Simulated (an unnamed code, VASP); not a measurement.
## TiSeS: VASP beside the unnamed code

One calculation is typed for both programs; each brings its own data sets. How far apart do they land? Of the first pair: The structure shown is the start of the unnamed-code relaxation below; VASP solves that cell, so the two are compared at the walk's first step.

Calculated with the unnamed code; plane waves, with VASP 6.6.1 beside it; revPBE.

**1. The starting structure**

The cell holds 3 atoms: 1 Se, 1 Ti and 1 S. Cell: a = 3.417 Å, b = 3.417 Å, c = 29.722 Å, α = 90.0°, β = 90.0°, γ = 120.0°. As first built, before any earlier steps moved the atoms or strained the cell (in the runner's words): the Se of the upper face replaced by S in a single layer of TiSe2. Vacuum lies along c. The height across the vacuum is the one that the program set for its solve, not the one typed.

**2. The unnamed code: relaxation, revPBE**

The unnamed code runs on its default PAW (the set named soft_2) files.

The two programs are compared at the cell with which this relaxation starts, whose forces are those of its first step.

File input.yaml:

```yaml
crystal:
  lattice:
    - [3.41666, 0.0, 0.0]
    - [-1.70833, 2.95891436, 0.0]
    - [0.0, 0.0, 19.0644416]
  atoms:
    - { symbol: Se, position: [0.66666667, 0.33333333, 0.4223419] }
    - { symbol: Ti, position: [0.33333333, 0.66666667, 0.5] }
    - { symbol: S, position: [0.0, 0.0, 0.5776581] }
  periodic: [true, true, false]
kpoints:
  mp_grid: { grid: [8, 8, 1] }
scf:
  occupations: { method: fermi_dirac, width: 0.05 }
hamiltonian:
  xc: revpbe
output:
  forces: true
  stress: true
relax:
  f_tol: 0.02
  max_steps: 50
  cell: {}
```

Run with:

```
dft run input.yaml --threads 1 --pin off --max-ram 4096MiB --backend cpu --events-out ev --progress --plain --runs-dir out
```

Numbers of over 12 decimals in the logs are rounded to 6 here.

What it wrote:

```text
Warning: crystal.periodic: the lattice vector that does not repeat stood 0.000° off the slab's normal, 19.064 Å along it as the deck builds it. The run solves the slab on a vector along the normal, 29.722 Å long, with every atom where it was (on the deck's vector they left 16.10 Å outside them, and the widest stretch free of ions among them is 1.48 Å). A fractional position that the run reports is one of the run's ce [...]
crystal.periodic: the lattice vector that does not repeat stood 0.000° off the slab's normal, 19.064 Å along it as the deck builds it. The run solves the slab on a vector along the normal, 29.722 Å long, with every atom where it was (on the deck's vector they left 16.10 Å outside them, and the widest stretch free of ions among them is 1.48 Å). A fractional position that the run reports is one of the run's cell, which [...]
Engine: dft, aarch64-unknown-linux-gnu
Pseudopotentials: kind: paw
Pseudopotential: Se, paw, valence charge 16, recommended cutoff 420 eV (normal), Se.paw
Pseudopotential: Ti, paw, valence charge 12, recommended cutoff 420 eV (normal), Ti.paw
Pseudopotential: S, paw, valence charge 6, recommended cutoff 420 eV (normal), S.paw
Functional definition: revPBE
  parameter kappa = 1.245
  parameter beta = 0.066725
  exchange = pbe_x(kappa = kappa, mu = beta*pi^2/3)
  correlation = pbe_c(beta = beta)
Crystal: 3 atoms, lattice volume = 300.478 Å³
Basis set: ecut = 420 eV, 5847 PW (Γ), exchange–correlation on 48×48×400 points (8 copies of the dense FFT grid, shifted against one another)
Bands: 21, of which v1, the nominal top of the filled ones, is band 17 counted from 1 (16 counted from 0)
Symmetry: 6 space group operations
Space group: P3m1 (ITA 156), of the structure as read, at distance tolerance 6.7e-5 Å
k-points: 10 of 64 (time reversal used)
Non-local potential: Se, projectors of the file, l = 0: 2, l = 1: 2, l = 2: 3, l = 3: 1
Non-local potential: Ti, projectors of the file, l = 0: 3, l = 1: 2, l = 2: 3, l = 3: 1
Non-local potential: S, projectors of the file, l = 0: 2, l = 1: 2, l = 2: 2
PAW form: soft (Blöchl's): semilocal exchange-correlation on the pseudo side does not see the compensation charge
PAW frozen core: Se, regenerated for the run's functional, and the local potential with it (the file was generated under x = pbe(κ = 0.804, μ = 0.219515), c = pbe(β = 0.066725))
PAW frozen core: Ti, regenerated for the run's functional, and the local potential with it (the file was generated under x = pbe(κ = 0.804, μ = 0.219515), c = pbe(β = 0.066725))
PAW frozen core: S, regenerated for the run's functional, and the local potential with it (the file was generated under x = pbe(κ = 0.804, μ = 0.219515), c = pbe(β = 0.066725))
PAW one-centre angular grid: Se, 590 points (default); XC on 64 Gauss nodes
[...]
preconditioner: auto → LDOS  [insulator: Δε(μ)=0.471 eV  Ē_g=6.821 eV  σ=0.050 eV  W_gap=0.58  n_scr=16 (ndim 8)  ℏωp=8.4 eV  f_vac=0.773  D(μ)=0.87/eV (n_scr^D=6)  ε∞_Penn≈2.5  β→1.0]
SCF iter   2: F=—  HF=-8884.509216 eV  |F-HF|=—  |Δ(HF+E_count)|=   7.94e-2  Δρ=8.15e-3  dr2=1.05e0  ethr=4.48e-4  ⟨swp⟩=4.7  Hψ=496  notcnv=0  recentre
SCF iter   3: F=—  HF=-8884.419042 eV  |F-HF|=—  |Δ(HF+E_count)|=   9.02e-2  Δρ=2.18e-3  dr2=4.17e-2  ethr=4.48e-4  ⟨swp⟩=3.6  Hψ=446  notcnv=0
SCF iter   4: F=—  HF=-8884.416243 eV  |F-HF|=—  |Δ(HF+E_count)|=   2.80e-3  Δρ=4.20e-4  dr2=2.82e-4  ethr=1.23e-4  ⟨swp⟩=2.8  Hψ=338  notcnv=0
SCF iter   5: F=—  HF=-8884.416171 eV  |F-HF|=—  |Δ(HF+E_count)|=   7.22e-5  Δρ=1.08e-4  dr2=1.36e-4  ethr=8.31e-7  ⟨swp⟩=3.6  Hψ=481  notcnv=0
SCF iter   6: F=—  HF=-8884.416160 eV  |F-HF|=—  |Δ(HF+E_count)|=   1.11e-5  Δρ=4.44e-5  dr2=7.99e-6  ethr=4.01e-7  ⟨swp⟩=2.9  Hψ=314  notcnv=0
SCF iter   7: F=—  HF=-8884.416167 eV  |F-HF|=—  |Δ(HF+E_count)|=   7.03e-6  Δρ=1.29e-5  dr2=5.26e-7  ethr=2.35e-8  ⟨swp⟩=3.5  Hψ=395  notcnv=0
SCF iter   8: F=-8884.416169 eV  HF=-8884.416169 eV  |F-HF|=2.81e-7  |Δ(HF+E_count)|=   1.55e-6  Δρ=4.02e-6  dr2=7.31e-8  ethr=8.82e-10  ⟨swp⟩=6.9  Hψ=902  notcnv=0
SCF 2 converged in 8 iterations: F = -8884.416169 eV  dr2 = 7.31e-8
relax step   2: F+E_penalty+E_count = -8884.41616897 eV  Δ(F+E_penalty+E_count) = -1.944e-1 eV  max|allowed force component| = 3.269e-1 eV/Å  Δτ_max = 0.0796 Å  P = +0.225 N/m  Ω = 312.347 Å³  energy of the carried Pulay correction = -1.833e-4 eV  fix = [c, alpha, beta]  reactions: c +0.000 N/m  (8 SCF iters, dr2 threshold 3.00e-7 eV, accepted)
[...]
relax step   3: F+E_penalty+E_count = -8884.42074941 eV  Δ(F+E_penalty+E_count) = -4.580e-3 eV  max|allowed force component| = 1.547e-1 eV/Å  Δτ_max = 0.0419 Å  P = +0.151 N/m  Ω = 316.942 Å³  energy of the carried Pulay correction = -2.524e-4 eV  fix = [c, alpha, beta]  reactions: c +0.000 N/m  (6 SCF iters, dr2 threshold 3.00e-7 eV, accepted)
[...]
relax step   4: F+E_penalty+E_count = -8884.42280788 eV  Δ(F+E_penalty+E_count) = -2.058e-3 eV  max|allowed force component| = 6.855e-3 eV/Å  Δτ_max = 0.0160 Å  P = +0.026 N/m  Ω = 315.687 Å³  energy of the carried Pulay correction = -2.336e-4 eV  fix = [c, alpha, beta]  reactions: c +0.000 N/m  (5 SCF iters, dr2 threshold 3.00e-7 eV, accepted)
[...]
relax step   5: F+E_penalty+E_count = -8884.42299723 eV  Δ(F+E_penalty+E_count) = -1.893e-4 eV  max|allowed force component| = 6.724e-3 eV/Å  Δτ_max = 0.0000 Å  P = +0.024 N/m  Ω = 315.687 Å³  fix = [c, alpha, beta]  reactions: c +0.000 N/m  stress off target by 2.39e-2 N/m on what of the cell is left free  SCF on the basis re-selected at this cell (its energy is not comparable with the rows above)  (9 SCF iters)
basis re-selected at this cell: Δ(F+E_penalty+E_count) = -1.893e-4 eV, ΔP = -0.002 N/m vs the last step (what re-selecting the basis moved, of the pressure what is left beyond the Pulay correction that the steps carried, after the strain that the cell walked since its last selection, with what the two solves' SCF thresholds leave and, on support functions, any second-order correction that the steps lacked; it is no m [...]
SCF converged after 9 iterations
Free energy (F): -8884.422997 eV
Harris-Foulkes:  -8884.422997 eV  (|F-HF|=1.47e-8)
Internal energy: -8884.415912 eV  (E = F + TS)
E sigma→0 (E₀):  -8884.419454 eV
Entropy (-TS):   -0.007086 eV (-2.362 meV/atom)
Fermi energy:    -5.360744 eV
--- Per-component energies (eV) ---
  E_band       = -1057.813426
  E_kinetic    = 495.538144
  E_local      = -62696.274452  (includes V_loc(G=0)·N_el)
  E_nonlocal   = -563.455826
  E_hartree    = 30983.328013
  E_xc         = -299.459737
  E_vxc        = -307.644084  (∫ρ·V_xc dr)
  E_paw        = -3567.022973  (= ΣΔE_a)
  E_vpaw       = 47.367104  (= ΣTr[D̂ρ^β])
  E_aug_tail   = -0.000479  (compensation charges beyond the density's cutoff)
  E_ewald      = 26763.194137
  E_core_change = -0.262739  (= ΣΔE_core)
  E_smearing   = -0.007086  (= −TS)
  E_closure    = -0.000000  (closes the sum)
  Σ components = -8884.422997   (vs F -8884.422997, Δ=0.00e0)
--- Forces (eV/Å), atoms counted from 1 ---
  atom   1  Se     0.00000000    -0.00000000    -0.00517887
  atom   2  Ti     0.00000000     0.00000000    -0.00154442
  atom   3  S      0.00000000     0.00000000     0.00672466
  max |Σ_I F_I| component: 1.38e-6 eV/Å
--- 2D stress c σ (N/m, compression-positive) ---
        0.023850      -0.000000      -0.000000
       -0.000000       0.023850       0.000000
       -0.000000       0.000000       0.000000
  P = ½ c Tr σ = 0.0239 N/m
--- Relaxed structure (4 steps of the walk, 4 accepted, 1 SCFs on fresh bases) ---
  F+E_penalty+E_count = -8884.42299723 eV   max|allowed force component| = 6.724e-3 eV/Å   (the final SCF, on the basis selected at the relaxed cell)
  cell:  # Å, volume = 315.6873 Å³
    - [3.502063, 0.0, 0]
    - [-1.751032, 3.032876, 0]
    - [0, 0, 29.722033]
  atoms:
    - { symbol: Se, position: [0.666667, 0.333333, 0.269102] }
    - { symbol: Ti, position: [0.333333, 0.666667, 0.323964] }
    - { symbol: S, position: [0, 0.0, 0.369070] }
```

The job ended after 32 s (1 thread of Arm Neoverse V1, shared host; peak memory 0.46 GiB).

In the SCF lines HF is the Harris–Foulkes energy and dr2 the Hartree energy of the density residual, in eV; the loop may stop once dr2 is under the threshold and the program's other checks hold. Hψ counts applications of the Hamiltonian.

**3. VASP: single point, revPBE, start cell, pair 1**

The same cell, functional, mesh and smearing now go to VASP, with its own data sets.

Lines of VASP's logs that name or quote its potential files are left out.

File INCAR:

```
SYSTEM = TiSeS
PREC = Accurate
ENCUT = 400
EDIFF = 1E-06
NELM = 120
ISMEAR = -1
SIGMA = 0.05
LREAL = .FALSE.
ALGO = Normal
GGA = RE
NBANDS = 18
LASPH = .TRUE.
LORBIT = 11
LWAVE = .FALSE.
LCHARG = .FALSE.
ISIF = 2
LDIPOL = .TRUE.
IDIPOL = 3
DIPOL = 0.5 0.5 0.321
LVHAR = .TRUE.
GGA_COMPAT = .FALSE.
NELMDL = -8
```

File POSCAR:

```
TiSeS
1.0
    3.4166600000      0.0000000000      0.0000000000
   -1.7083300000      2.9589140000      0.0000000000
    0.0000000000      0.0000000000     29.7220330000
Se Ti S
1 1 1
Direct
    0.6666667230      0.3333334460      0.2709004461
    0.3333334460      0.6666668920      0.3207122810
    0.0000000000      0.0000000000      0.3705240823
```

File KPOINTS:

```
Automatic mesh
0
Gamma
8 8 1
0 0 0
```

Potentials, in the order of the species: Se, Ti_sv and S (PBE family, release 64).

Run with:

```
mpirun -np 1 vasp_std
```

What it wrote:

```text
[banner, memory and clock lines left out]
running    1 mpi-ranks, on    1 nodes
 distrk:  each k-point on    1 cores,    1 groups
 distr:  one band on    1 cores,    1 groups

 POSCAR found type information on POSCAR SeTiS
 POSCAR found :  3 types and       3 ions
|                                                                             |
|               ----> ADVICE to this user running VASP <----                  |
|                                                                             |
|     You enforced a specific xc type in the INCAR file but a different       |
|     [... a line on the potential file left out ...]
|     I HOPE YOU KNOW WHAT YOU ARE DOING!                                     |
|                                                                             |

 LDA part: xc-table for (Slater+PW92), standard interpolation
 POSCAR, INCAR and KPOINTS ok, starting setup
 FFT: planning ... GRIDC
 FFT: planning ... GRID_SOFT
 FFT: planning ... GRID
 WAVECAR not read
 entering main loop
       N       E                     dE             d eps       ncg     rms          rms(c)
DAV:   1     0.159164642296E+03    0.15916E+03   -0.96899E+03   440   0.826E+02
DAV:   2     0.221239381736E+01   -0.15695E+03   -0.15302E+03   478   0.232E+02
DAV:   3    -0.203356140678E+02   -0.22548E+02   -0.22437E+02   626   0.802E+01
DAV:   4    -0.212864226755E+02   -0.95081E+00   -0.94930E+00   510   0.160E+01
DAV:   5    -0.213508196486E+02   -0.64397E-01   -0.64380E-01   554   0.331E+00
DAV:   6    -0.213513986888E+02   -0.57904E-03   -0.57901E-03   510   0.402E-01
DAV:   7    -0.213514207027E+02   -0.22014E-04   -0.22014E-04   590   0.658E-02
DAV:   8    -0.213514208767E+02   -0.17392E-06   -0.17389E-06   502   0.686E-03    0.137E+01
DAV:   9    -0.191928483097E+02    0.21586E+01   -0.29514E+01   424   0.448E+01    0.107E+01
DAV:  10    -0.185027261933E+02    0.69012E+00   -0.20019E+01   462   0.333E+01    0.605E+00
DAV:  11    -0.181198668425E+02    0.38286E+00   -0.40779E+00   404   0.166E+01    0.246E+00
DAV:  12    -0.180720150114E+02    0.47852E-01   -0.25029E-01   414   0.402E+00    0.114E+00
DAV:  13    -0.180581699097E+02    0.13845E-01   -0.52431E-02   436   0.171E+00    0.500E-01
DAV:  14    -0.180574183761E+02    0.75153E-03   -0.36008E-03   442   0.482E-01    0.339E-01
[...]
DAV:  23    -0.180550603203E+02   -0.41817E-04   -0.10626E-06   346   0.491E-03    0.313E-03
DAV:  24    -0.180550718701E+02   -0.11550E-04   -0.12985E-06   380   0.386E-03    0.162E-03
DAV:  25    -0.180550882956E+02   -0.16426E-04   -0.52899E-07   324   0.278E-03    0.936E-04
DAV:  26    -0.180550938469E+02   -0.55513E-05   -0.15363E-07   328   0.190E-03    0.467E-04
DAV:  27    -0.180550995368E+02   -0.56899E-05   -0.23155E-07   328   0.214E-03    0.392E-04
DAV:  28    -0.180551008706E+02   -0.13338E-05   -0.26798E-08   292   0.651E-04    0.158E-04
DAV:  29    -0.180551020288E+02   -0.11582E-05   -0.25302E-08   300   0.493E-04    0.100E-04
DAV:  30    -0.180551021498E+02   -0.12102E-06   -0.14992E-09   234   0.213E-04
   1 F= -.18055102E+02 E0= -.18051867E+02  d E =-.646955E-02
```

Hardware: 1 MPI rank of Intel Xeon 6975P-C (Granite Rapids), shared host.

(Part 1 of 2 ends here.)

[Lines on the potential files, build, host, timing and source positions are cut from VASP's logs without a mark.]

[Logs are printed without paths, hosts, clocks, repeated set-up lines and the standing remarks that a program may print on its own settings, such as how far it seeks lower states.]

[Hosts, paths, dates, database ids (printed as entryN), source tags and the programs' standing remarks are cut or masked in the printed files.]

[VASP runs that did not converge can be left out without a line of their own.]
